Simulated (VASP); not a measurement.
# Vibrations of GaP at several levels of theory, part 3 of 3

How much do the zone-centre frequencies of GaP depend on the functional? The starting structure is a computed structure from the Materials Project.

VASP 6.6.1.

Results so far: LDA B1 (2) 375.2 cm⁻¹; LDA at the given cell B1 (2) 359.4 cm⁻¹; PBEsol B1 (2) 367.0 cm⁻¹.

## (5) Modes with PBE

Level of this step: PBE; plane waves and PAW (Ga_d, P) (VASP).

PBE, the usual starting point, adds the gradient of the density. The cell comes from a relaxation at this level, not shown (83.36 Å³).

Input file INCAR:

```
SYSTEM = GaP
PREC = Accurate
ENCUT = 450
EDIFF = 1E-08
NELM = 100
ISMEAR = 0
SIGMA = 0.03
LREAL = .FALSE.
ALGO = Normal
GGA = PE
NBANDS = 24
LORBIT = 11
LWAVE = .FALSE.
LCHARG = .FALSE.
KPAR = 8
IBRION = 8
LEPSILON = .TRUE.
LPEAD = .TRUE.
ISIF = 2
```

Input file POSCAR:

```
GaP
1.0
    3.8800471897      0.0000000000      0.0000000000
   -1.9400235949      3.3602194343      0.0000000000
    0.0000000000      0.0000000000      6.3939349527
Ga P
2 2
Direct
    0.3333333333      0.6666666667      0.9999733688
    0.6666666667      0.3333333333      0.4999733688
    0.3333333333      0.6666666667      0.3740266312
    0.6666666667      0.3333333333      0.8740266312
```

Input file KPOINTS:

```
Automatic mesh
0
Gamma
10 10 6
0 0 0
```

PAW data sets: Ga_d and P (PBE family, release 64).

Command:

```console
mpirun -np 8 vasp_std
```

What it wrote:

```text
[banner, memory and clock lines left out]
running    8 mpi-ranks, on    1 nodes
[...]
[... a notice as in an earlier step ...]

 LDA part: xc-table for (Slater+PW92), standard interpolation
 POSCAR, INCAR and KPOINTS ok, starting setup
[...]
entering main loop
       N       E                     dE             d eps       ncg     rms          rms(c)
DAV:   1     0.230512128623E+03    0.23051E+03   -0.16224E+04  2728   0.202E+03
DAV:   2     0.617334357276E+01   -0.22434E+03   -0.21811E+03  2992   0.444E+02
DAV:   3    -0.180532773615E+02   -0.24227E+02   -0.24105E+02  3360   0.118E+02
DAV:   4    -0.187267918223E+02   -0.67351E+00   -0.67296E+00  3288   0.219E+01
[...]
DAV:  15    -0.182119383505E+02    0.48286E-07   -0.66335E-08  3448   0.298E-03    0.146E-03
DAV:  16    -0.182119383240E+02    0.26473E-07   -0.68519E-08  2744   0.187E-03    0.208E-04
DAV:  17    -0.182119383340E+02   -0.99217E-08   -0.72080E-09  2152   0.654E-04
   1 F= -.18211938E+02 E0= -.18211938E+02  d E =-.111945E-12
[...]
RMM:  13    -0.482344955448E-01   -0.87221E-09   -0.12257E-09 28888   0.166E-05    0.177E-06
 first order change of Fermi-energy   0.44660E-04
 force on displaced ion       3 direction 1 :  -9.543  -0.000   0.000
 Born effective charge ion    3 direction 1 :  -2.093  -0.001  -0.000
 Linear response progress:
  Degree of freedom:   4/  4
       N       E                     dE             d eps       ncg     rms          rms(c)
RMM:   1    -0.672404946863E-01   -0.67240E-01   -0.80607E-03  9409   0.161E+00
RMM:   2    -0.593683154376E-01    0.78722E-02   -0.12220E-02  5921   0.768E-01    0.109E-01
RMM:   3    -0.591463759777E-01    0.22194E-03   -0.11545E-03  6072   0.322E-01    0.539E-02
RMM:   4    -0.592789187463E-01   -0.13254E-03   -0.33472E-04  6815   0.113E-01    0.185E-02
[...]
RMM:  15    -0.593453724805E-01    0.37601E-07   -0.39484E-07  6737   0.149E-05    0.519E-07
RMM:  16    -0.593453502010E-01    0.22279E-07   -0.14729E-07  6000   0.921E-06    0.307E-07
RMM:  17    -0.593453437227E-01    0.64784E-08   -0.79408E-08  5083   0.653E-06    0.112E-07
 first order change of Fermi-energy   0.44589E+00
 force on displaced ion       3 direction 3 :  -0.000   0.000 -11.734
 Born effective charge ion    3 direction 3 :   0.000   0.000  -2.268
 Born effective charges drift removed
 Linear response finished
```

It took 3.8 min on 8 MPI ranks of Intel Xeon 6975P-C (Granite Rapids), shared host; peak memory 9.3 GiB.

OUTCAR, selected parts (step 5):

```text
  Total       -0.0000795     -0.0000795     -0.0024437      0.0000000     -0.0000000      0.0000000
  in kB       -0.0015273     -0.0015273     -0.0469653      0.0000000     -0.0000000      0.0000000
  external PRESSURE =      -0.0166733 kB  Pullay stress =       0.0000000 kB

 POSITION                                       TOTAL-FORCE (eV/Angst)
 -----------------------------------------------------------------------------------
     -0.00000      2.24015      6.39376         0.000000     -0.000000     -0.000902
      1.94002      1.12007      3.19680        -0.000000      0.000000     -0.000902
     -0.00000      2.24015      2.39150         0.000000      0.000000      0.000902
      1.94002      1.12007      5.58847         0.000000      0.000000      0.000902
 -----------------------------------------------------------------------------------
    total drift:                               -0.000000     -0.000000     -0.000130

 MACROSCOPIC STATIC DIELECTRIC TENSOR (including local field effects in DFT)
 ------------------------------------------------------
          10.107912    -0.000000     0.000000
          -0.000000    10.107912    -0.000000
           0.000000     0.000000    10.524204
 ------------------------------------------------------

 MACROSCOPIC STATIC DIELECTRIC TENSOR IONIC CONTRIBUTION
 ------------------------------------------------------
           2.017921    -0.000000     0.000000
          -0.000000     2.017921    -0.000000
           0.000000    -0.000000     2.421803
 ------------------------------------------------------

[... 1 part as in an earlier step ...]

[... 1 further part left out ...]
```

With PBE the modes are at the top B1 (2) 355.2, E1 345.9 cm⁻¹, at the bottom B1 (1) 224.2, E2 (1) 75.8 cm⁻¹, with 2 more of the listed ones between; the largest shift is -21.3 cm⁻¹, in E2 (2), from LDA.

## (6) Modes with PBEsol + D3(BJ)

D3 with Becke-Johnson damping keeps a finite attraction at short range. The cell comes from a relaxation at this level, not shown (78.12 Å³).

Input file INCAR:

```
SYSTEM = GaP
PREC = Accurate
ENCUT = 450
EDIFF = 1E-08
NELM = 100
ISMEAR = 0
SIGMA = 0.03
LREAL = .FALSE.
ALGO = Normal
GGA = PS
IVDW = 12
NBANDS = 24
LORBIT = 11
LWAVE = .FALSE.
LCHARG = .FALSE.
KPAR = 8
IBRION = 6
NFREE = 2
POTIM = 0.015
NSW = 1
ISIF = 2
```

Input file POSCAR:

```
GaP
1.0
    3.7958235707      0.0000000000      0.0000000000
   -1.8979117853      3.2872796405      0.0000000000
    0.0000000000      0.0000000000      6.2607436257
Ga P
2 2
Direct
    0.3333333333      0.6666666667      0.0001473411
    0.6666666667      0.3333333333      0.5001473411
    0.3333333333      0.6666666667      0.3738526589
    0.6666666667      0.3333333333      0.8738526589
```

KPOINTS is that of step 5.

Command:

```console
mpirun -np 8 vasp_std
```

What it wrote:

```text
[banner, memory and clock lines left out]
running    8 mpi-ranks, on    1 nodes
[...]
[... a notice as in an earlier step ...]

 [... a notice as in an earlier step ...]

 LDA part: xc-table for (Slater+PW92), standard interpolation
 POSCAR, INCAR and KPOINTS ok, starting setup
[...]
entering main loop
       N       E                     dE             d eps       ncg     rms          rms(c)
DAV:   1     0.231627132535E+03    0.23163E+03   -0.16333E+04  2704   0.208E+03
DAV:   2     0.464865114297E+01   -0.22698E+03   -0.22093E+03  2992   0.448E+02
DAV:   3    -0.197090100867E+02   -0.24358E+02   -0.24167E+02  3368   0.118E+02
DAV:   4    -0.203827728977E+02   -0.67376E+00   -0.67320E+00  3392   0.218E+01
[...]
DAV:  16    -0.197969576390E+02    0.29841E-07   -0.21090E-08  2392   0.215E-03    0.298E-03
DAV:  17    -0.197969575927E+02    0.46308E-07   -0.46088E-08  2768   0.203E-03    0.174E-04
DAV:  18    -0.197969575955E+02   -0.27467E-08   -0.61551E-09  1712   0.106E-03
   1 F= -.20963292E+02 E0= -.20963292E+02  d E =-.704326E-22
[... from here on, the cycles between the ionic steps are left out ...]
   2 F= -.20962123E+02 E0= -.20962123E+02  d E =-.417252E-20
   3 F= -.20962122E+02 E0= -.20962122E+02  d E =-.421797E-20
   4 F= -.20961871E+02 E0= -.20961871E+02  d E =-.477297E-18
   5 F= -.20961918E+02 E0= -.20961918E+02  d E =-.532263E-12
   6 F= -.20962075E+02 E0= -.20962075E+02  d E =-.119687E-21
   7 F= -.20962075E+02 E0= -.20962075E+02  d E =-.119047E-21
   8 F= -.20961817E+02 E0= -.20961817E+02  d E =-.186664E-12
   9 F= -.20961771E+02 E0= -.20961771E+02  d E =-.123296E-18
 Finite differences progress:
  Degree of freedom:   4/  4
  Displacement:        2/  2
  Total:               8/  8
```

Elapsed: 1.8 min, on 8 MPI ranks; peak memory 5.9 GiB; 13 min of CPU time.

From OUTCAR (step 6):

```text
 Edisp (eV)   -1.16637

 Edisp (eV)   -1.16630

  Total      -0.07484    -0.07484     0.15102    -0.00000     0.00000    -0.00000
  in kB      -1.53492    -1.53492     3.09733    -0.00000     0.00000    -0.00000
  external pressure =        0.01 kB  Pullay stress =        0.00 kB

 POSITION                                       TOTAL-FORCE (eV/Angst)
 -----------------------------------------------------------------------------------
     -0.00000      2.19152      0.00092        -0.000000     -0.000000     -0.101054
      1.89791      1.09576      3.13129         0.000000     -0.000000     -0.061118
     -0.00000      2.19152      2.32560        -0.000000      0.000000      0.204010
      1.89791      1.09576      5.47097        -0.000000      0.000000     -0.041837
 -----------------------------------------------------------------------------------
    total drift:                               -0.000000      0.000000     -0.000159

  FREE ENERGIE OF THE ION-ELECTRON SYSTEM (eV)
  ---------------------------------------------------
  free  energy   TOTEN  =       -20.9617712222 eV

  energy  without entropy=      -20.9617712222  energy(sigma->0) =      -20.96177122

[... 1 part as in an earlier step ...]

[... 2 further parts left out ...]
[key lines of the parts left out:]
E-fermi :   5.2351
```

The last energy, forces and stress in OUTCAR belong to the last displaced cell, not to that of POSCAR.

With PBEsol + D3(BJ) the modes are at the top B1 (2) 379.5, E1 368.3 cm⁻¹, at the bottom B1 (1) 233.5, E2 (1) 71.9 cm⁻¹, with 2 more of the listed ones between; the largest shift is +4.3 cm⁻¹, in B1 (2), from LDA.

## (7) Modes with r2SCAN

r2SCAN adds the kinetic-energy density, costs more than a GGA and is run with LASPH. The cell comes from a relaxation at this level, not shown (80.93 Å³).

Changes to INCAR since step 6:

```diff
@@ -9,4 +9,4 @@
 ALGO = Normal
-GGA = PS
-IVDW = 12
+METAGGA = R2SCAN
+LASPH = .TRUE.
 NBANDS = 24
```

Input file POSCAR:

```
GaP
1.0
    3.8409518313      0.0000000000      0.0000000000
   -1.9204759156      3.3263618606      0.0000000000
    0.0000000000      0.0000000000      6.3339570796
Ga P
2 2
Direct
    0.3333333333      0.6666666667      0.0000594556
    0.6666666667      0.3333333333      0.5000594556
    0.3333333333      0.6666666667      0.3739405444
    0.6666666667      0.3333333333      0.8739405444
```

KPOINTS is that of step 6.

Command:

```console
mpirun -np 8 vasp_std
```

What it wrote:

```text
[banner, memory and clock lines left out]
running    8 mpi-ranks, on    1 nodes
[...]
[... a notice as in an earlier step ...]

 [... a notice as in an earlier step ...]

 LDA part: xc-table for (None), standard interpolation
 POSCAR, INCAR and KPOINTS ok, starting setup
[...]
entering main loop
       N       E                     dE             d eps       ncg     rms          rms(c)
DAV:   1     0.206916811031E+03    0.20692E+03   -0.16719E+04  2696   0.211E+03
DAV:   2    -0.219742285085E+02   -0.22889E+03   -0.22230E+03  2928   0.456E+02
DAV:   3    -0.467637194355E+02   -0.24789E+02   -0.24609E+02  3384   0.120E+02
DAV:   4    -0.474317376013E+02   -0.66802E+00   -0.66760E+00  3280   0.220E+01
[...]
DAV:  17    -0.428878846710E+02   -0.53784E-07   -0.93095E-10  1848   0.296E-04    0.302E-05
DAV:  18    -0.428878846928E+02   -0.21771E-07   -0.27587E-10  1728   0.152E-04    0.931E-05
DAV:  19    -0.428878846888E+02    0.39345E-08   -0.83844E-11  1600   0.101E-04
   1 F= -.42887885E+02 E0= -.42887885E+02  d E =-.114217E-12
[... from here on, the cycles between the ionic steps are left out ...]
   2 F= -.42886797E+02 E0= -.42886797E+02  d E =-.147129E-11
   3 F= -.42886794E+02 E0= -.42886794E+02  d E =-.147003E-11
   4 F= -.42886391E+02 E0= -.42886391E+02  d E =-.294522E-22
   5 F= -.42886469E+02 E0= -.42886469E+02  d E =-.594615E-15
   6 F= -.42886707E+02 E0= -.42886707E+02  d E =-.146070E-12
   7 F= -.42886704E+02 E0= -.42886704E+02  d E =-.145024E-12
   8 F= -.42886376E+02 E0= -.42886376E+02  d E =-.157875E-15
   9 F= -.42886467E+02 E0= -.42886467E+02  d E =-.565858E-23
 Finite differences progress:
  Degree of freedom:   4/  4
  Displacement:        2/  2
  Total:               8/  8
```

Elapsed: 7.5 min, on 8 MPI ranks; peak memory 6 GiB.

From OUTCAR (step 7):

```text
  Total       -0.0657148     -0.0657148      0.1231144     -0.0000000     -0.0000000      0.0000000
  in kB       -1.3010399     -1.3010399      2.4374510     -0.0000000     -0.0000000      0.0000000
  external PRESSURE =      -0.0548763 kB  Pullay stress =       0.0000000 kB

 POSITION                                       TOTAL-FORCE (eV/Angst)
 -----------------------------------------------------------------------------------
     -0.00000      2.21757      0.00038        -0.000000     -0.000000     -0.090028
      1.92048      1.10879      3.16736         0.000000      0.000000     -0.063721
     -0.00000      2.21757      2.35352         0.000000     -0.000000      0.198231
      1.92048      1.10879      5.53550         0.000000     -0.000000     -0.044482
 -----------------------------------------------------------------------------------
    total drift:                                0.000001      0.000002     -0.013364

  FREE ENERGIE OF THE ION-ELECTRON SYSTEM (eV)
  ---------------------------------------------------
  free  energy   TOTEN  =       -42.8864667777 eV

  energy  without entropy=      -42.8864667777  energy(sigma->0) =      -42.88646678

[... 1 part as in an earlier step ...]

[... 2 further parts left out ...]
[key lines of the parts left out:]
E-fermi :   4.7834
```

With r2SCAN the modes are at the top B1 (2) 375.4, E1 360.5 cm⁻¹, at the bottom B1 (1) 240.3, E2 (1) 74.4 cm⁻¹, with 2 more of the listed ones between; the largest shift is +7.8 cm⁻¹, in B1 (1), from LDA.

## (8) Modes with r2SCAN + rVV10

rVV10 adds a nonlocal correlation energy for dispersion. The cell comes from a relaxation at this level, not shown (80.24 Å³).

Changes to INCAR since step 7:

```diff
@@ -10,2 +10,6 @@
 METAGGA = R2SCAN
+LUSE_VDW = .TRUE.
+IVDW_NL = 2
+BPARAM = 11.95
+CPARAM = 0.0093
 LASPH = .TRUE.
```

Input file POSCAR:

```
GaP
1.0
    3.8292508061      0.0000000000      0.0000000000
   -1.9146254030      3.3162284755      0.0000000000
    0.0000000000      0.0000000000      6.3185218211
Ga P
2 2
Direct
    0.3333333333      0.6666666667      0.0001630273
    0.6666666667      0.3333333333      0.5001630273
    0.3333333333      0.6666666667      0.3738369727
    0.6666666667      0.3333333333      0.8738369727
```

KPOINTS is that of step 7.

Command:

```console
mpirun -np 8 vasp_std
```

What it wrote:

```text
[banner, memory and clock lines left out]
running    8 mpi-ranks, on    1 nodes
[...]
[... a notice as in an earlier step ...]

|                                                                             |
|               ----> ADVICE to this user running VASP <----                  |
|                                                                             |
|     You have switched on vdW-DFT.                                           |
|     This routine was written and supplied by Jiri Klimes. We recommend      |
|     that you carefully read and cite the following publications:            |
|       J. Klimes, D.R. Bowler, A. Michelides                                 |
|          J. Phys.: Cond Matt. 22 022201 (2010)                              |
|       J. Klimes, D.R. Bowler, A. Michelides                                 |
|          Phys. Rev. B. 83, 195131 (2011)                                    |
|     and references therein.                                                 |
[...]
Total rVV10 correction in eV:      1.0242593    40.2735399
Total rVV10 correction in eV:      1.0242593    40.2735399
Total rVV10 correction in eV:      1.0242592    40.2735399
Total rVV10 correction in eV:      1.0242592    40.2735399
Total rVV10 correction in eV:      1.0242592    40.2735399
Total rVV10 correction in eV:      1.0242592    40.2735399
Total rVV10 correction in eV:      1.0242592    40.2735399
Total rVV10 correction in eV:      1.0242592    40.2735399
Total rVV10 correction in eV:      1.0242592    40.2735399
Total rVV10 correction in eV:      1.0242592    40.2735399
   1 F= -.41860315E+02 E0= -.41860315E+02  d E =-.378373E-12
[... from here on, the cycles between the ionic steps are left out ...]
   2 F= -.41859234E+02 E0= -.41859234E+02  d E =-.444996E-11
   3 F= -.41859231E+02 E0= -.41859231E+02  d E =-.444913E-11
   4 F= -.41858765E+02 E0= -.41858765E+02  d E =-.141181E-21
   5 F= -.41858905E+02 E0= -.41858905E+02  d E =-.204550E-14
   6 F= -.41859117E+02 E0= -.41859117E+02  d E =-.451063E-12
   7 F= -.41859114E+02 E0= -.41859114E+02  d E =-.447908E-12
   8 F= -.41858812E+02 E0= -.41858812E+02  d E =-.528361E-15
   9 F= -.41858833E+02 E0= -.41858833E+02  d E =-.257210E-22
 Finite differences progress:
  Degree of freedom:   4/  4
  Displacement:        2/  2
  Total:               8/  8
```

Elapsed: 12 min, on 8 MPI ranks; peak memory 6.2 GiB.

Parts of OUTCAR (step 8):

```text
  Total       -0.0663192     -0.0663192      0.1337513     -0.0000000      0.0000000      0.0000000
  in kB       -1.3242686     -1.3242686      2.6707590     -0.0000000      0.0000000      0.0000000
  external PRESSURE =       0.0074072 kB  Pullay stress =       0.0000000 kB

 POSITION                                       TOTAL-FORCE (eV/Angst)
 -----------------------------------------------------------------------------------
     -0.00000      2.21082      0.00103        -0.000000      0.000000     -0.095619
      1.91463      1.10541      3.16029         0.000000      0.000000     -0.065698
     -0.00000      2.21082      2.34710        -0.000000     -0.000000      0.204259
      1.91463      1.10541      5.52136        -0.000000     -0.000000     -0.042942
 -----------------------------------------------------------------------------------
    total drift:                                0.000001      0.000002     -0.013279

  FREE ENERGIE OF THE ION-ELECTRON SYSTEM (eV)
  ---------------------------------------------------
  free  energy   TOTEN  =       -41.8588332561 eV

  energy  without entropy=      -41.8588332561  energy(sigma->0) =      -41.85883326

[... 1 part as in an earlier step ...]

[... 2 further parts left out ...]
[key lines of the parts left out:]
E-fermi :   4.8656
```

With r2SCAN + rVV10 the modes are at the top B1 (2) 379.2, E1 363.5 cm⁻¹, at the bottom B1 (1) 241.6, E2 (1) 69.5 cm⁻¹, with 2 more of the listed ones between; the largest shift is +9.1 cm⁻¹, in B1 (1), from LDA.

## (9) All runs side by side

| run | B1 (2) | E1 | A1 | E2 (2) | B1 (1) | E2 (1) | method | core minutes |
| --- | --- | --- | --- | --- | --- | --- | --- | --- |
| LDA | 375.2 | 366.2 | 362.3 | 356.8 | 232.5 | 75.9 | perturbation theory | 28.3 |
| LDA at the given cell | 359.4 | 351.9 | 347.5 | 340.8 | 225.9 | 78.0 | perturbation theory | 28.8 |
| PBEsol | 367.0 | 356.9 | 353.1 | 347.7 | 228.1 | 74.1 | perturbation theory | 30.1 |
| PBE | 355.2 | 345.9 | 341.9 | 335.5 | 224.2 | 75.8 | perturbation theory | 30.0 |
| PBEsol + D3(BJ) | 379.5 | 368.3 | 365.3 | 360.7 | 233.5 | 71.9 | finite displacements | 14.7 |
| r2SCAN | 375.4 | 360.5 | 359.4 | 351.1 | 240.3 | 74.4 | finite displacements | 59.9 |
| r2SCAN + rVV10 | 379.2 | 363.5 | 363.4 | 354.8 | 241.6 | 69.5 | finite displacements | 93.6 |

Modes are in cm⁻¹, degenerate ones as one, matched between runs by symmetry and order. A number in brackets counts the listed modes of one symmetry from the lowest. The symmetry labels come from an automatic analysis and can be wrong where levels nearly coincide. Core minutes are wall time times ranks of the run shown, on a shared host.

## (10) What came out

| Item | Value |
| --- | --- |
| B1 (2), LDA | 375.2 cm⁻¹ |
| E2 (1), LDA | 75.9 cm⁻¹ |
| B1 (2), LDA at the given cell | 359.4 cm⁻¹ |
| E2 (1), LDA at the given cell | 78.0 cm⁻¹ |
| B1 (2), PBEsol | 367.0 cm⁻¹ |
| E2 (1), PBEsol | 74.1 cm⁻¹ |
| B1 (2), PBE | 355.2 cm⁻¹ |
| E2 (1), PBE | 75.8 cm⁻¹ |
| B1 (2), PBEsol + D3(BJ) | 379.5 cm⁻¹ |
| E2 (1), PBEsol + D3(BJ) | 71.9 cm⁻¹ |
| B1 (2), r2SCAN | 375.4 cm⁻¹ |
| E2 (1), r2SCAN | 74.4 cm⁻¹ |
| B1 (2), r2SCAN + rVV10 | 379.2 cm⁻¹ |
| E2 (1), r2SCAN + rVV10 | 69.5 cm⁻¹ |

In words: On the cells relaxed at each level, the B1 (2) mode of GaP, the highest of the listed ones in the run with LDA, lies between 355 cm⁻¹ (PBE) and 379 cm⁻¹ (PBEsol + D3(BJ)). On the cells relaxed at each level, the E2 (1) mode of GaP, the lowest of the listed ones in the run with LDA, lies between 69.5 cm⁻¹ (r2SCAN + rVV10) and 75.9 cm⁻¹ (LDA). Taking the given cell, +3.3 % in volume, instead of the one relaxed with LDA moves E2 (2) by -16.0 cm⁻¹. Some levels use perturbation theory and the others finite displacements, so their times can't be compared. LASPH is on in some of these runs and off in others, which adds a little to the differences. The dielectric constants and Born charges in the logs aren't compared here; at a small gap they can be far off, and in a run without a gap they mean nothing. The translations, which should lie at zero, come out at up to 2.7 cm⁻¹ with r2SCAN and 2.7 cm⁻¹ with r2SCAN + rVV10; the modes of such a run are uncertain by as much or more. The frequencies are harmonic, and the splitting of polar modes by their long-range field is left out. Further runs on this material are not shown.

[Lines on the potential files, build, host, timing and source positions are cut from VASP's logs without a mark.]

[Logs are printed without paths, hosts, clocks, repeated set-up lines and the standing remarks that a program may print on its own settings, such as how far it seeks lower states.]

[Hosts, paths, dates, database ids (printed as entryN), source tags and the programs' standing remarks are cut or masked in the printed files.]
